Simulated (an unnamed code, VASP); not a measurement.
**Cross-check of Zn10In18O37 (partly crystallised 47In2O3-53ZnO (mol %)) between VASP and the unnamed code**

Wanted: the spread between two codes on one cell, functional and k mesh. Of the first pair: The structure shown is the start of the unnamed-code relaxation below; VASP solves that cell, so the two are compared at the walk's first step.

Calculated with the unnamed code; plane waves, with VASP 6.6.1 beside it; PBE.

### Step 1. Starting point

The cell holds 65 atoms: 18 In, 10 Zn and 37 O. Cell: a = 9.561 Å, b = 9.669 Å, c = 9.167 Å, α = 89.6°, β = 91.4°, γ = 93.2°. As first built, before any earlier steps moved the atoms or strained the cell (in the runner's words): 65 atoms (18 Sc, 10 Zn, 37 O) placed at random at 4.13 g/cm^3, melted at 5000 K for 10 ps at fixed volume with the Morse and Coulomb pair potential with partial charges (Pedone, Malavasi, Menziani, Cormack and Segre, J. Phys. Chem. B 110, 11780 (2006)). Quenched from 5000 K to 300 K at 1000 K/ps and fixed volume, held 10 ps at zero pressure, then minimised at fixed cell. Then Sc was replaced by In and the cell scaled by 1.027 (the potential has no terms for the new elements, so the cell is a start for a DFT relaxation).

### Step 2. The unnamed code: relaxation, PBE

The unnamed code runs on its PAW soft_1 files.

The two programs are compared at the cell with which this relaxation starts, whose forces are those of its first step.

input.yaml reads:

```yaml
crystal:
  lattice:
    - [9.55671, -0.27225, -0.11289]
    - [-0.26953, 9.66546, 0.03359]
    - [-0.11176, 0.03359, 9.16641]
  atoms:
    - { symbol: In, position: [0.92454, 0.77825, 0.95021] }
    - { symbol: In, position: [0.22941, 0.101, 0.93338] }
    - { symbol: In, position: [0.27669, 0.75979, 0.94669] }
    - { symbol: In, position: [0.74819, 0.30005, 0.19289] }
    - { symbol: In, position: [0.94773, 0.39262, 0.48389] }
    - { symbol: In, position: [0.57582, 0.64137, 0.05308] }
    - { symbol: In, position: [0.59401, 0.45659, 0.46001] }
    - { symbol: In, position: [0.87907, 0.14956, 0.92153] }
    - { symbol: In, position: [0.57107, 0.94859, 0.84005] }
    - { symbol: In, position: [0.4367, 0.98833, 0.20014] }
    - { symbol: In, position: [0.19304, 0.42902, 0.89349] }
    - { symbol: In, position: [0.74239, 0.08692, 0.56688] }
    - { symbol: In, position: [0.44329, 0.27751, 0.71687] }
    - { symbol: In, position: [0.92133, 0.77699, 0.44068] }
    - { symbol: In, position: [0.26103, 0.10437, 0.46709] }
    - { symbol: In, position: [0.10551, 0.58791, 0.20747] }
    - { symbol: In, position: [0.41622, 0.35171, 0.14905] }
    - { symbol: In, position: [0.58133, 0.79735, 0.4297] }
    - { symbol: Zn, position: [0.07185, 0.25128, 0.21677] }
    - { symbol: Zn, position: [0.11468, 0.91867, 0.22348] }
    - { symbol: Zn, position: [0.06357, 0.96571, 0.68671] }
    - { symbol: Zn, position: [0.42274, 0.60891, 0.70246] }
    - { symbol: Zn, position: [0.0682, 0.6248, 0.68669] }
    - { symbol: Zn, position: [0.25904, 0.41622, 0.46735] }
    - { symbol: Zn, position: [0.77272, 0.44562, 0.81313] }
    - { symbol: Zn, position: [0.73291, 0.70245, 0.70038] }
    - { symbol: Zn, position: [0.26532, 0.77097, 0.48892] }
    - { symbol: Zn, position: [0.78402, 0.95004, 0.18353] }
    - { symbol: O, position: [0.94802, 0.45618, 0.70092] }
    - { symbol: O, position: [0.36848, 0.54476, 0.01492] }
    - { symbol: O, position: [0.77575, 0.94104, 0.39992] }
    - { symbol: O, position: [0.43159, 0.62949, 0.47945] }
    - { symbol: O, position: [0.09853, 0.91827, 0.91657] }
    - { symbol: O, position: [0.24396, 0.72917, 0.70961] }
    - { symbol: O, position: [0.59005, 0.46344, 0.69572] }
    - { symbol: O, position: [0.49302, 0.73923, 0.86221] }
    - { symbol: O, position: [0.42064, 0.29007, 0.47657] }
    - { symbol: O, position: [0.75516, 0.63364, 0.91229] }
    - { symbol: O, position: [0.111, 0.91586, 0.46495] }
    - { symbol: O, position: [0.74618, 0.28945, 0.44705] }
    - { symbol: O, position: [0.08142, 0.25319, 0.97646] }
    - { symbol: O, position: [0.36528, 0.27895, 0.93391] }
    - { symbol: O, position: [0.54599, 0.18329, 0.19337] }
    - { symbol: O, position: [0.94246, 0.79722, 0.19443] }
    - { symbol: O, position: [0.23046, 0.09169, 0.21142] }
    - { symbol: O, position: [0.9399, 0.42704, 0.25005] }
    - { symbol: O, position: [0.58844, 0.82157, 0.19348] }
    - { symbol: O, position: [0.60145, 0.47532, 0.21749] }
    - { symbol: O, position: [0.60231, 0.13899, 0.72995] }
    - { symbol: O, position: [0.9204, 0.10502, 0.70237] }
    - { symbol: O, position: [0.39414, 0.96663, 0.9748] }
    - { symbol: O, position: [0.23529, 0.4157, 0.24686] }
    - { symbol: O, position: [0.10408, 0.25433, 0.44501] }
    - { symbol: O, position: [0.28283, 0.43984, 0.68683] }
    - { symbol: O, position: [0.88989, 0.13392, 0.16512] }
    - { symbol: O, position: [0.75135, 0.31005, 0.96161] }
    - { symbol: O, position: [0.24453, 0.77226, 0.18307] }
    - { symbol: O, position: [0.7701, 0.94437, 0.95926] }
    - { symbol: O, position: [0.26201, 0.09594, 0.69885] }
    - { symbol: O, position: [0.40586, 0.9374, 0.42376] }
    - { symbol: O, position: [0.08457, 0.60925, 0.96695] }
    - { symbol: O, position: [0.93625, 0.77879, 0.69176] }
    - { symbol: O, position: [0.08074, 0.61721, 0.44628] }
    - { symbol: O, position: [0.73903, 0.64073, 0.48246] }
    - { symbol: O, position: [0.64375, 0.87318, 0.64197] }
kpoints:
  mp_grid: { grid: [2, 2, 2] }
hamiltonian:
  xc: pbe
  pseudopotentials: { kind: paw, paw: { folder: soft_1 } }
scf:
  occupations: { method: gaussian, width: 0.05 }
output:
  forces: true
  eigenvalues: true
  stress: true
relax:
  f_tol: 0.05
  max_steps: 70
```

Started as:

```sh
dft run input.yaml --threads 16 --pin off --max-ram 31232MiB --backend cpu --events-out ev --progress --plain --runs-dir out
```

Numbers of over 12 decimals in the logs are rounded to 6 here.

The log of the run:

```text
Warning: output.stress: scf.convergence.dr2_threshold = 1e-7 eV (the SCF's general default) is looser than the 6.5e-9 eV advised for a printed stress (1e-10 eV for each atom of the cell: 65). What an SCF threshold leaves in a stress goes as its square root, and in the free energy as the threshold itself, and one threshold admits the most on a small cell: [figures from the program's tests cut] Every solve of this run  [...]
Engine: dft, aarch64-unknown-linux-gnu
Pseudopotentials: kind: paw
Pseudopotential: In, paw, valence charge 13, recommended cutoff 420 eV (normal), soft_1/In.paw
Pseudopotential: Zn, paw, valence charge 12, recommended cutoff 420 eV (normal), soft_1/Zn.paw
Pseudopotential: O, paw, valence charge 6, recommended cutoff 420 eV (normal), soft_1/O.paw
Functional definition: PBE
  parameter kappa = 0.804
  parameter beta = 0.066725
  exchange = pbe_x(kappa = kappa, mu = beta*pi^2/3)
  correlation = pbe_c(beta = beta)
Crystal: 65 atoms, lattice volume = 845.898 Å³
Basis set: ecut = 420 eV, 16515 PW (Γ), exchange–correlation on 128×144×128 points (8 copies of the dense FFT grid, shifted against one another)
Bands: 353, of which v1, the nominal top of the filled ones, is band 288 counted from 1 (287 counted from 0)
Symmetry: 1 space group operations
Space group: P1 (ITA 1), of the structure as read, at distance tolerance 9.5e-5 Å
k-points: 8
Non-local potential: In, projectors of the file, l = 0: 2, l = 1: 2, l = 2: 2, l = 3: 1
Non-local potential: Zn, projectors of the file, l = 0: 2, l = 1: 2, l = 2: 3, l = 3: 1
Non-local potential: O, projectors of the file, l = 0: 2, l = 1: 2, l = 2: 1
PAW form: soft (Blöchl's): semilocal exchange-correlation on the pseudo side does not see the compensation charge
PAW one-centre angular grid: In, 590 points (default); XC on 64 Gauss nodes
PAW one-centre angular grid: Zn, 590 points (default); XC on 64 Gauss nodes
PAW one-centre angular grid: O, 110 points (default); XC on 64 Gauss nodes
Initial density: superposition of atomic densities (chi_scale 0.1, normalization cell, long waves kept (reshape's long-wave potential 0.32 eV rms))
Initial wavefunctions: pseudopotential atomic-orbital guess
Functional: x = pbe(κ = 0.804, μ = 0.219515), c = pbe(β = 0.066725)
SCF iter   1: F=—  HF=-154954.320240 eV  |F-HF|=—  |Δ(HF+E_count)|=         —  Δρ=7.89e-2  dr2=3.40e1  ethr=3.10e-3  ⟨swp⟩=6.0  Hψ=11412  notcnv=0  defer=51
preconditioner: auto → Resta (q_TF=auto, 2.559 Å⁻¹)  ε∞=4.9  [insulator: Δε(μ)=0.556 eV  Ē_g=15.471 eV  σ=0.050 eV  W_gap=1.00  n_scr=248 (ndim 8)  ℏωp=30.6 eV  f_vac=0.021  D(μ)=0.00/eV (n_scr^D=0)  ε∞_Penn≈4.9]
SCF iter   2: F=—  HF=-154946.319179 eV  |F-HF|=—  |Δ(HF+E_count)|=    8.00e0  Δρ=2.99e-2  dr2=6.00e0  ethr=3.10e-3  ⟨swp⟩=2.0  Hψ=4579  notcnv=0  defer=477
SCF iter   3: F=—  HF=-154944.897705 eV  |F-HF|=—  |Δ(HF+E_count)|=    1.42e0  Δρ=1.60e-2  dr2=1.71e0  ethr=1.04e-3  ⟨swp⟩=2.2  Hψ=4589  notcnv=0  defer=472
SCF iter   4: F=—  HF=-154944.577984 eV  |F-HF|=—  |Δ(HF+E_count)|=   3.20e-1  Δρ=5.61e-3  dr2=1.88e-1  ethr=2.97e-4  ⟨swp⟩=3.1  Hψ=3722  notcnv=0  defer=472
SCF iter   5: F=—  HF=-154944.664359 eV  |F-HF|=—  |Δ(HF+E_count)|=   8.64e-2  Δρ=2.78e-3  dr2=5.07e-2  ethr=3.26e-5  ⟨swp⟩=2.0  Hψ=4686  notcnv=0  defer=472
SCF iter   6: F=—  HF=-154944.668913 eV  |F-HF|=—  |Δ(HF+E_count)|=   4.55e-3  Δρ=1.48e-3  dr2=1.51e-2  ethr=8.79e-6  ⟨swp⟩=2.0  Hψ=4668  notcnv=0  defer=472
SCF iter   7: F=—  HF=-154944.668797 eV  |F-HF|=—  |Δ(HF+E_count)|=   1.16e-4  Δρ=5.09e-4  dr2=2.21e-3  ethr=2.62e-6  ⟨swp⟩=2.0  Hψ=4466  notcnv=0  defer=472
SCF iter   8: F=—  HF=-154944.671026 eV  |F-HF|=—  |Δ(HF+E_count)|=   2.23e-3  Δρ=4.54e-4  dr2=1.57e-3  ethr=3.83e-7  ⟨swp⟩=2.0  Hψ=4641  notcnv=0  defer=472
SCF iter   9: F=—  HF=-154944.671057 eV  |F-HF|=—  |Δ(HF+E_count)|=   3.07e-5  Δρ=1.06e-4  dr2=7.27e-5  ethr=2.73e-7  ⟨swp⟩=2.0  Hψ=4525  notcnv=0  defer=472
[...]
k-point 7: bands = [... 284 lower, 7.9427, 8.0456, 8.1145, 8.2521, 10.9890, 11.1770, 11.2249, 11.2906, ... 61 higher]
--- Relaxed structure (3 steps of the walk, 3 accepted, 0 SCFs on fresh bases) ---
  F+E_penalty+E_count = -154944.68653926 eV   max|allowed force component| = 4.165e-2 eV/Å
  atoms:
    - { symbol: In, position: [0.923991, 0.778370, 0.950349] }
    - { symbol: In, position: [0.229391, 0.101715, 0.933478] }
    - { symbol: In, position: [0.276697, 0.760427, 0.946500] }
    - { symbol: In, position: [0.748464, 0.299957, 0.193154] }
    - { symbol: In, position: [0.947859, 0.393409, 0.484728] }
    - { symbol: In, position: [0.575908, 0.640698, 0.053477] }
    - { symbol: In, position: [0.593857, 0.456540, 0.459717] }
    - { symbol: In, position: [0.877039, 0.149680, 0.920827] }
    - { symbol: In, position: [0.570482, 0.948522, 0.838693] }
    - { symbol: In, position: [0.437064, 0.987486, 0.200135] }
    - { symbol: In, position: [0.191506, 0.429314, 0.893054] }
    - { symbol: In, position: [0.742590, 0.086685, 0.565701] }
    - { symbol: In, position: [0.443671, 0.277922, 0.716823] }
    - { symbol: In, position: [0.921738, 0.776984, 0.440823] }
    - { symbol: In, position: [0.261780, 0.104420, 0.467279] }
    - { symbol: In, position: [0.105939, 0.588689, 0.207431] }
    - { symbol: In, position: [0.416153, 0.351050, 0.148812] }
    - { symbol: In, position: [0.581440, 0.796344, 0.429201] }
    - { symbol: Zn, position: [0.071655, 0.251324, 0.217069] }
    - { symbol: Zn, position: [0.114301, 0.919216, 0.222895] }
    - { symbol: Zn, position: [0.064328, 0.965346, 0.686984] }
    - { symbol: Zn, position: [0.422555, 0.609130, 0.702231] }
    - { symbol: Zn, position: [0.068666, 0.625006, 0.686858] }
    - { symbol: Zn, position: [0.258831, 0.416470, 0.467202] }
    - { symbol: Zn, position: [0.772933, 0.445105, 0.813358] }
    - { symbol: Zn, position: [0.732275, 0.701692, 0.700747] }
    - { symbol: Zn, position: [0.265344, 0.771436, 0.488567] }
    - { symbol: Zn, position: [0.783693, 0.949580, 0.183156] }
    - { symbol: O, position: [0.949501, 0.455756, 0.702186] }
    - { symbol: O, position: [0.367423, 0.544535, 0.015287] }
    - { symbol: O, position: [0.775729, 0.941153, 0.399438] }
    - { symbol: O, position: [0.430262, 0.628530, 0.478718] }
    - { symbol: O, position: [0.098585, 0.918457, 0.917164] }
    - { symbol: O, position: [0.244479, 0.730810, 0.709292] }
    - { symbol: O, position: [0.590388, 0.464244, 0.695452] }
    - { symbol: O, position: [0.493324, 0.738993, 0.862267] }
    - { symbol: O, position: [0.421156, 0.289804, 0.476505] }
    - { symbol: O, position: [0.755218, 0.632463, 0.912695] }
    - { symbol: O, position: [0.110973, 0.916502, 0.464601] }
    - { symbol: O, position: [0.745901, 0.289058, 0.447311] }
    - { symbol: O, position: [0.080060, 0.253657, 0.976492] }
    - { symbol: O, position: [0.366121, 0.279541, 0.933663] }
    - { symbol: O, position: [0.546126, 0.182554, 0.193874] }
    - { symbol: O, position: [0.941866, 0.796395, 0.194471] }
    - { symbol: O, position: [0.230438, 0.092290, 0.211361] }
    - { symbol: O, position: [0.939751, 0.427700, 0.250508] }
    - { symbol: O, position: [0.588891, 0.820488, 0.193262] }
    - { symbol: O, position: [0.601881, 0.475462, 0.218002] }
    - { symbol: O, position: [0.603504, 0.139267, 0.729999] }
    - { symbol: O, position: [0.921353, 0.105459, 0.702264] }
    - { symbol: O, position: [0.394637, 0.967150, 0.974976] }
    - { symbol: O, position: [0.234992, 0.415680, 0.247070] }
[...]
- { symbol: O, position: [0.769583, 0.944370, 0.958857] }
    - { symbol: O, position: [0.262959, 0.095650, 0.699106] }
    - { symbol: O, position: [0.406953, 0.937825, 0.424166] }
    - { symbol: O, position: [0.083522, 0.609931, 0.967145] }
    - { symbol: O, position: [0.936115, 0.778944, 0.692016] }
    - { symbol: O, position: [0.081899, 0.617213, 0.446452] }
    - { symbol: O, position: [0.739891, 0.639637, 0.482727] }
    - { symbol: O, position: [0.643290, 0.872585, 0.641345] }
```

Run time: 68 s. Hardware: 16 threads of Arm Neoverse V2, shared host; peak memory 9.7 GiB.

[end of part 1 of 3]

[Lines on the potential files, build, host, timing and source positions are cut from VASP's logs without a mark.]

[Logs are printed without paths, hosts, clocks, repeated set-up lines and the standing remarks that a program may print on its own settings, such as how far it seeks lower states.]

[Hosts, paths, dates, database ids (printed as entryN), source tags and the programs' standing remarks are cut or masked in the printed files.]

[VASP runs that did not converge can be left out without a line of their own.]
